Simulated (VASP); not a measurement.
# LaBi under strain, part 2 of 4

How does the pressure of LaBi answer to a change of volume? The bands are shown for each cell. All runs use LDA. Left out of this account: 1 further run (fields: a reference on another mesh). The start is a computed cell from the Materials Project.

VASP 6.6.1; LDA; plane waves and PAW (La, Bi_d).

Still holding for the runs below: Spin-orbit coupling is off here; with elements this heavy it splits and shifts levels by tenths of an eV or more.

So far, pressure (GPa): step 2 (bands, cell as listed) -3.56; step 3 (cell volume +4.0 %) -5.02.

### Step 4. Bands, volume times 1.08

The cell is expanded evenly, with fractional positions held.

File INCAR:

```
SYSTEM = LaBi
PREC = Accurate
ENCUT = 400
EDIFF = 1E-06
NELM = 100
ISMEAR = -1
SIGMA = 0.05
LREAL = .FALSE.
ALGO = Normal
GGA = CA
NBANDS = 25
LASPH = .TRUE.
LORBIT = 11
LWAVE = .FALSE.
LCHARG = .FALSE.
KPAR = 2
```

File POSCAR:

```
LaBi
1.0
    0.0000000000      3.4181711927      3.4181711927
    3.4181711927      0.0000000000      3.4181711927
    3.4181711927      3.4181711927      0.0000000000
La Bi
1 1
Direct
    0.5000000000      0.5000000000      0.5000000000
    0.0000000000      0.0000000000      0.0000000000
```

File KPOINTS:

```
Automatic mesh
0
Gamma
10 10 10
0 0 0
```

File KPOINTS_OPT:

```
Line mode
16
Line-mode
Reciprocal
  0.00000000   0.00000000   0.00000000 GAMMA
  0.50000000   0.00000000   0.50000000 X

  0.50000000   0.00000000   0.50000000 X
  0.50000000   0.25000000   0.75000000 W

  0.50000000   0.25000000   0.75000000 W
  0.37500000   0.37500000   0.75000000 K

  0.37500000   0.37500000   0.75000000 K
  0.00000000   0.00000000   0.00000000 GAMMA

  0.00000000   0.00000000   0.00000000 GAMMA
  0.50000000   0.50000000   0.50000000 L

  0.50000000   0.50000000   0.50000000 L
  0.62500000   0.25000000   0.62500000 U

  0.62500000   0.25000000   0.62500000 U
  0.50000000   0.25000000   0.75000000 W

  0.50000000   0.25000000   0.75000000 W
  0.50000000   0.50000000   0.50000000 L

  0.50000000   0.50000000   0.50000000 L
  0.37500000   0.37500000   0.75000000 K

  0.62500000   0.25000000   0.62500000 U
  0.50000000   0.00000000   0.50000000 X
```

Potentials, in the order of the species: La and Bi_d (LDA family, release 64).

Command:

```bash
$ mpirun -np 2 vasp_std
```

The log of the run:

```text
[... set-up lines as in an earlier step ...]
 entering main loop
       N       E                     dE             d eps       ncg     rms          rms(c)
DAV:   1     0.246076266777E+03    0.24608E+03   -0.93536E+03  2406   0.115E+03
DAV:   2     0.176671180007E+02   -0.22841E+03   -0.21262E+03  2563   0.273E+02
DAV:   3    -0.978412868866E+01   -0.27451E+02   -0.26876E+02  2888   0.115E+02
DAV:   4    -0.121079292430E+02   -0.23238E+01   -0.23121E+01  4256   0.290E+01
DAV:   5    -0.121708954389E+02   -0.62966E-01   -0.62905E-01  3221   0.346E+00    0.266E+00
DAV:   6    -0.120807056626E+02    0.90190E-01   -0.16110E-01  4029   0.195E+00    0.145E+00
DAV:   7    -0.120560475565E+02    0.24658E-01   -0.64710E-02  3409   0.175E+00    0.484E-01
DAV:   8    -0.120562049365E+02   -0.15738E-03   -0.53402E-03  4152   0.461E-01    0.197E-01
DAV:   9    -0.120561175740E+02    0.87363E-04   -0.53670E-04  3213   0.152E-01    0.292E-02
DAV:  10    -0.120561280832E+02   -0.10509E-04   -0.74033E-05  4271   0.551E-02    0.116E-02
DAV:  11    -0.120561299277E+02   -0.18445E-05   -0.54849E-06  3116   0.131E-02    0.260E-03
DAV:  12    -0.120561299110E+02    0.16661E-07   -0.86364E-07  2277   0.638E-03
   1 F= -.12056130E+02 E0= -.12055233E+02  d E =-.179338E-02
 Start KPOINTS_OPT (optional k-point list driver)
k-point batch [1-47\160]
       N       E                     dE             ncg
DAV:   1    -0.556739210420E+03   -0.27788E+05     2486
DAV:   2    -0.108827186956E+05   -0.10326E+05     2559
DAV:   3    -0.121676069926E+05   -0.12849E+04     2929
DAV:   4    -0.122751690851E+05   -0.10756E+03     4192
DAV:   5    -0.122794025357E+05   -0.42335E+01     3406
DAV:   6    -0.122798099815E+05   -0.40745E+00     4216
DAV:   7    -0.122798170958E+05   -0.71144E-02     3353
DAV:   8    -0.122798175813E+05   -0.48547E-03     3973
DAV:   9    -0.122798175944E+05   -0.13068E-04     3216
DAV:  10    -0.122798175949E+05   -0.58864E-06     2061
[...]
k-point batch [142-160\160]
       N       E                     dE             ncg
DAV:   1     0.173252993489E+05   -0.13093E+05      974
DAV:   2     0.131261078218E+05   -0.41992E+04     1022
DAV:   3     0.125821395047E+05   -0.54397E+03     1164
DAV:   4     0.125384591159E+05   -0.43680E+02     1615
DAV:   5     0.125365285620E+05   -0.19306E+01     1465
DAV:   6     0.125363634052E+05   -0.16516E+00     1554
DAV:   7     0.125363597486E+05   -0.36567E-02     1466
DAV:   8     0.125363595247E+05   -0.22389E-03     1516
DAV:   9     0.125363595164E+05   -0.82672E-05     1481
DAV:  10     0.125363595160E+05   -0.35535E-06      811
```

The job ended after 90 s (2 MPI ranks of AMD EPYC 7R43, shared host; peak memory 0.41 GiB).

From OUTCAR (step 4):

```text
  LATTYP: Found a face centered cubic cell.
 ALAT       =     6.8363423854

The static configuration has the point symmetry O_h .

 Found     47 irreducible k-points:

   ENCUT  =  400.0 eV  29.40 Ry    5.42 a.u.   7.88  7.88  7.88*2*pi/ulx,y,z

   NELECT =      26.0000    total number of electrons

 E-fermi :   5.6314

 k-point     1 :       0.0000    0.0000    0.0000
  band No.  band energies     occupation
    ...
      6     -15.9137      2.00000
      7     -10.9729      2.00000
      8     -10.9729      2.00000
      9     -10.9729      2.00000
     10      -4.5924      2.00000
     11       5.7464      0.18214
     12       5.7464      0.18214
     13       5.7464      0.18214
     14       6.7849      0.00000
     15       6.7849      0.00000
    ...

 k-point     2 :       0.1000    0.0000    0.0000
  band No.  band energies     occupation
    ...
      9     -10.9712      2.00000
     10      -4.5272      2.00000
     11       5.1648      1.99982
     12       5.4813      1.90538
     13       5.4813      1.90538
     14       6.7196      0.00000
     15       6.8470      0.00000
     16       6.8470      0.00000
     17       7.0446      0.00000
     18       7.1874      0.00000
    ...

  Total       -3.0728327     -3.0728327     -3.0728327      0.0000000      0.0000000     -0.0000000
  in kB      -61.6365137    -61.6365137    -61.6365137      0.0000000      0.0000000     -0.0000000
  external PRESSURE =     -61.6365137 kB  Pullay stress =       0.0000000 kB

  energy-cutoff  :      400.00
  volume of cell :       79.88
      direct lattice vectors                 reciprocal lattice vectors
     0.000000000  3.418171193  3.418171193    -0.146277050  0.146277050  0.146277050
     3.418171193  0.000000000  3.418171193     0.146277050 -0.146277050  0.146277050
     3.418171193  3.418171193  0.000000000     0.146277050  0.146277050 -0.146277050

 POSITION                                       TOTAL-FORCE (eV/Angst)
 -----------------------------------------------------------------------------------
      3.41817      3.41817      3.41817        -0.000000      0.000000     -0.000000
      0.00000      0.00000      0.00000         0.000000     -0.000000      0.000000
 -----------------------------------------------------------------------------------
    total drift:                                0.000000     -0.000000     -0.000000

  FREE ENERGIE OF THE ION-ELECTRON SYSTEM (eV)
  ---------------------------------------------------
  free  energy   TOTEN  =       -12.0561299110 eV

  energy  without entropy=      -12.0543365262  energy(sigma->0) =      -12.05523322

 total charge
# of ion       s       p       d       f       tot
--------------------------------------------------
    1        2.025   5.630   0.615   0.136   8.406
    2        1.442   1.664   9.874   0.000  12.980
--------------------------------------------------
tot          3.466   7.294  10.489   0.136  21.385

[... 4 parts as in an earlier step ...]

[... 6 further parts left out ...]
```

This step gave:

- free energy (TOTEN): -12.06 eV
- energy at zero smearing: -12.06 eV
- Fermi energy: 5.631 eV
- pressure: -6.164 GPa

The electronic bands at the labelled points (eV, zero at the Fermi level; # counts the bands kept):

| point | #1 | #2 | #3 | #4 | #5 | #6 | #7 |
| --- | --- | --- | --- | --- | --- | --- | --- |
| Γ | 0.12 | 0.12 | 0.12 | 1.15 | 1.15 | 1.15 | 1.31 |
| 0.47 of the way | -1.95 | -0.35 | -0.35 | 0.43 | 1.42 | 1.42 | 1.46 |
| X | -1.61 | -0.39 | -0.39 | -0.10 | 1.42 | 1.44 | 1.47 |
| 0.47 of the way | -1.58 | -1.05 | -0.94 | 0.61 | 1.40 | 1.44 | 1.46 |
| W | -1.65 | -1.40 | -1.40 | 1.24 | 1.24 | 1.45 | 1.45 |
| 0.53 of the way | -1.74 | -1.51 | -1.12 | 1.02 | 1.36 | 1.43 | 1.46 |
| K | -1.78 | -1.54 | -0.97 | 0.86 | 1.40 | 1.41 | 1.47 |
| 0.47 of the way | -2.27 | -1.23 | -0.94 | 1.21 | 1.32 | 1.40 | 1.49 |
| Γ | 0.12 | 0.12 | 0.12 | 1.15 | 1.15 | 1.15 | 1.31 |
| 0.47 of the way | -1.73 | -0.81 | -0.81 | 1.07 | 1.34 | 1.34 | 1.50 |
| L | -3.02 | -1.47 | -1.47 | 1.28 | 1.39 | 1.39 | 1.51 |
| 0.47 of the way | -2.67 | -1.45 | -1.33 | 1.25 | 1.37 | 1.39 | 1.49 |
| U | -1.78 | -1.54 | -0.97 | 0.86 | 1.40 | 1.41 | 1.47 |
| 0.47 of the way | -1.74 | -1.51 | -1.12 | 1.02 | 1.36 | 1.43 | 1.46 |
| W | -1.65 | -1.40 | -1.40 | 1.24 | 1.24 | 1.45 | 1.45 |
| 0.47 of the way | -2.44 | -1.42 | -1.29 | 1.26 | 1.31 | 1.41 | 1.47 |
| L | -3.02 | -1.47 | -1.47 | 1.28 | 1.39 | 1.39 | 1.51 |
| 0.47 of the way | -2.67 | -1.45 | -1.33 | 1.25 | 1.37 | 1.39 | 1.49 |
| K | -1.78 | -1.54 | -0.97 | 0.86 | 1.40 | 1.41 | 1.47 |
| jump to U | -1.78 | -1.54 | -0.97 | 0.86 | 1.40 | 1.41 | 1.47 |
| 0.53 of the way | -1.59 | -0.95 | -0.56 | 0.31 | 1.41 | 1.43 | 1.47 |
| X | -1.61 | -0.39 | -0.39 | -0.10 | 1.42 | 1.44 | 1.47 |

Of the projections kept (La, Bi), the largest for each band there; the rest of the weight can lie on other orbitals:

```csv
point,#1,#2,#3,#4,#5,#6,#7
Γ,Bi 0.52,Bi 0.52,Bi 0.52,La 0.95,La 0.95,La 0.95,La 1.00
X,Bi 0.80,Bi 0.70,Bi 0.70,La 0.92,La 1.00,La 1.00,La 1.00
W,Bi 0.67,Bi 0.71,Bi 0.71,La 0.97,La 0.97,La 1.00,La 1.00
K,Bi 0.68,Bi 0.75,Bi 0.65,La 0.91,La 1.00,La 0.99,La 1.00
Γ,Bi 0.52,Bi 0.52,Bi 0.52,La 0.95,La 0.95,La 0.95,La 1.00
L,Bi 0.69,Bi 0.60,Bi 0.60,La 0.99,La 1.00,La 1.00,La 1.00
```

 The pressure is -6.16 GPa.

Between step 2 and this run (cell volume +8.0 %) the value for the pressure moves from -3.56 GPa to -6.16 GPa.

### Step 5. Bands, sheared, principal strains -3.0, +0.9, +2.1 %

The cell is sheared at fixed volume, which lowers its symmetry.

INCAR is that of step 4.

File POSCAR:

```
LaBi
1.0
   -0.0305630000      3.3976810000      3.3954960000
    3.2888250000     -0.0238580000      3.3887910000
    3.2106480000      3.3127990000      0.0543190000
La Bi
1 1
Direct
    0.5000000000      0.5000000000      0.5000000000
    0.0000000000      0.0000000000      0.0000000000
```

KPOINTS is that of step 4.

File KPOINTS_OPT:

```
Line mode
16
Line-mode
Reciprocal
  0.50000000   0.00000000   0.00000000 X
  0.00000000   0.00000000   0.00000000 GAMMA

  0.00000000   0.00000000   0.00000000 GAMMA
 -0.50000000  -0.50000000  -0.50000000 Y

  0.00000000  -0.50000000  -0.50000000 L
  0.00000000   0.00000000   0.00000000 GAMMA

  0.00000000   0.00000000   0.00000000 GAMMA
  0.00000000   0.50000000   0.00000000 Z

  0.50000000   0.50000000   0.00000000 N
  0.00000000   0.00000000   0.00000000 GAMMA

  0.00000000   0.00000000   0.00000000 GAMMA
 -0.50000000   0.00000000  -0.50000000 M

  0.00000000   0.00000000  -0.50000000 R
  0.00000000   0.00000000   0.00000000 GAMMA
```

Command:

```bash
$ mpirun -np 2 vasp_std
```

The log of the run:

```text
[... set-up lines as in an earlier step ...]
 entering main loop
       N       E                     dE             d eps       ncg     rms          rms(c)
DAV:   1     0.239480015720E+03    0.23948E+03   -0.95429E+03 26696   0.117E+03
DAV:   2     0.174905223353E+02   -0.22199E+03   -0.20501E+03 26543   0.274E+02
DAV:   3    -0.989800293615E+01   -0.27389E+02   -0.26612E+02 31687   0.116E+02
DAV:   4    -0.122605325243E+02   -0.23625E+01   -0.23500E+01 46093   0.287E+01
DAV:   5    -0.123265750180E+02   -0.66042E-01   -0.65969E-01 33917   0.355E+00    0.281E+00
DAV:   6    -0.122452056019E+02    0.81369E-01   -0.12894E-01 42844   0.196E+00    0.157E+00
DAV:   7    -0.122173143333E+02    0.27891E-01   -0.66347E-02 35560   0.183E+00    0.416E-01
DAV:   8    -0.122174872757E+02   -0.17294E-03   -0.48397E-03 41430   0.403E-01    0.170E-01
DAV:   9    -0.122173673736E+02    0.11990E-03   -0.59099E-04 43412   0.152E-01    0.230E-02
DAV:  10    -0.122173730846E+02   -0.57110E-05   -0.46619E-05 41940   0.437E-02    0.967E-03
DAV:  11    -0.122173751170E+02   -0.20325E-05   -0.43299E-06 35880   0.124E-02    0.336E-03
DAV:  12    -0.122173751137E+02    0.33583E-08   -0.39314E-07 16244   0.680E-03
   1 F= -.12217375E+02 E0= -.12216450E+02  d E =-.184994E-02
 Start KPOINTS_OPT (optional k-point list driver)
k-point batch [1-112\112]
       N       E                     dE             ncg
DAV:   1     0.197384126851E+05   -0.35302E+05     5896
DAV:   2    -0.572797565140E+04   -0.25466E+05     5894
DAV:   3    -0.874593784141E+04   -0.30180E+04     6721
DAV:   4    -0.901312098695E+04   -0.26718E+03    10240
DAV:   5    -0.902067477675E+04   -0.75538E+01     7668
DAV:   6    -0.902160539459E+04   -0.93062E+00    10159
DAV:   7    -0.902162161067E+04   -0.16216E-01     7899
DAV:   8    -0.902162282836E+04   -0.12177E-02     9967
DAV:   9    -0.902162285682E+04   -0.28452E-04     7292
DAV:  10    -0.902162285814E+04   -0.13214E-05     4771
DAV:  11    -0.902162285861E+04   -0.46805E-06     4550
```

It took 5.2 min on 2 MPI ranks; peak memory 1.9 GiB; 10 min of CPU time.

OUTCAR, selected parts (step 5):

```text
   k-points           NKPTS =    504   k-points in BZ     NKDIM =    504   number of bands    NBANDS=     25

   ENCUT  =  400.0 eV  29.40 Ry    5.42 a.u.   7.83  7.70  7.52*2*pi/ulx,y,z

   NELECT =      26.0000    total number of electrons

 E-fermi :   6.3315

 k-point     1 :       0.0000    0.0000    0.0000
  band No.  band energies     occupation
    ...
      6     -15.2591      2.00000
      7     -10.0740      2.00000
      8     -10.0649      2.00000
      9     -10.0556      2.00000
     10      -4.0818      2.00000
     11       6.4298      0.24576
     12       6.4647      0.13039
     13       6.5896      0.01139
     14       7.3708      0.00000
     15       7.4354      0.00000
    ...

  Total       -0.6862195     -2.0583808     -2.0405704      0.2588423     -0.1402081     -0.1050180
  in kB      -14.8657208    -44.5911460    -44.2053160      5.6073558     -3.0373576     -2.2750279
  external PRESSURE =     -34.5540609 kB  Pullay stress =       0.0000000 kB

 POSITION                                       TOTAL-FORCE (eV/Angst)
 -----------------------------------------------------------------------------------
      3.23446      3.34331      3.41930        -0.000000     -0.000000     -0.000000
      0.00000      0.00000      0.00000         0.000000      0.000000      0.000000
 -----------------------------------------------------------------------------------
    total drift:                                0.000000     -0.000000     -0.000000

  FREE ENERGIE OF THE ION-ELECTRON SYSTEM (eV)
  ---------------------------------------------------
  free  energy   TOTEN  =       -12.2173751137 eV

  energy  without entropy=      -12.2155251712  energy(sigma->0) =      -12.21645014

[... 15 further parts left out ...]
```

The path and its labels are those of the sheared lattice, so a letter need not mean the same point as in the unstrained cell.

Numbers from this step:

```yaml
irreducible_k_points: 504
symmetry_operations: 2
free_energy_toten: -12.22 eV
energy_at_zero_smearing: -12.22 eV
fermi_energy: 6.332 eV
pressure: -3.455 GPa
```

The electronic bands at the labelled points (eV, zero at the Fermi level; # counts the bands kept):

```csv
point,#1,#2,#3,#4,#5,#6,#7
X,-3.23,-1.62,-1.45,1.46,1.61,1.62,1.75
0.53 of the way,-1.84,-0.90,-0.75,1.16,1.45,1.54,1.73
Γ,0.10,0.13,0.26,1.04,1.10,1.35,1.51
0.47 of the way,-1.80,-0.95,-0.80,1.15,1.43,1.51,1.74
Y,-3.22,-1.69,-1.51,1.46,1.61,1.62,1.75
jump to L,-1.50,-0.47,-0.36,-0.22,1.63,1.66,1.71
0.47 of the way,-2.21,-0.52,-0.42,0.26,1.64,1.66,1.67
Γ,0.10,0.13,0.26,1.04,1.10,1.35,1.51
0.47 of the way,-1.83,-0.93,-0.73,1.16,1.43,1.55,1.73
Z,-3.23,-1.64,-1.46,1.46,1.61,1.62,1.75
jump to N,-1.68,-0.41,-0.21,-0.21,1.64,1.68,1.70
0.47 of the way,-2.16,-0.42,-0.24,0.23,1.63,1.66,1.67
Γ,0.10,0.13,0.26,1.04,1.10,1.35,1.51
0.47 of the way,-2.05,-0.35,-0.25,0.36,1.60,1.64,1.68
M,-1.68,-0.36,-0.25,-0.21,1.64,1.67,1.70
jump to R,-3.20,-1.75,-1.69,1.47,1.60,1.61,1.76
0.53 of the way,-1.74,-0.99,-0.93,1.14,1.42,1.46,1.75
Γ,0.10,0.13,0.26,1.04,1.10,1.35,1.51
```

Of the projections kept (La, Bi), the largest for each band there; the rest of the weight can lie on other orbitals:

```
point       #1       #2       #3       #4       #5       #6       #7
    X  Bi 0.68  Bi 0.59  Bi 0.59  La 0.99  La 1.00  La 1.00  La 1.00
    Γ  Bi 0.55  Bi 0.54  Bi 0.51  La 0.93  La 0.93  La 0.94  La 1.00
    Y  Bi 0.69  Bi 0.59  Bi 0.60  La 0.99  La 1.00  La 1.00  La 1.00
    L  Bi 0.77  Bi 0.72  Bi 0.70  La 0.91  La 1.00  La 0.99  La 1.00
    Γ  Bi 0.55  Bi 0.54  Bi 0.51  La 0.93  La 0.93  La 0.94  La 1.00
    Z  Bi 0.68  Bi 0.59  Bi 0.59  La 0.99  La 1.00  La 1.00  La 1.00
```

 The pressure is -3.46 GPa, and the symmetry operations fall from 48 to 2.

(Part 2 of 4 ends here.)

[Lines on the potential files, build, host, timing and source positions are cut from VASP's logs without a mark.]

[Logs are printed without paths, hosts, clocks, repeated set-up lines and the standing remarks that a program may print on its own settings, such as how far it seeks lower states.]

[Hosts, paths, dates, database ids (printed as entryN), source tags and the programs' standing remarks are cut or masked in the printed files.]

[A measured line is paired with the nearest computed mode of its activity, which favours agreement.]

[In band tables of VASP the shares of atoms and orbitals are scaled to a sum of 1 inside the atoms' spheres.]
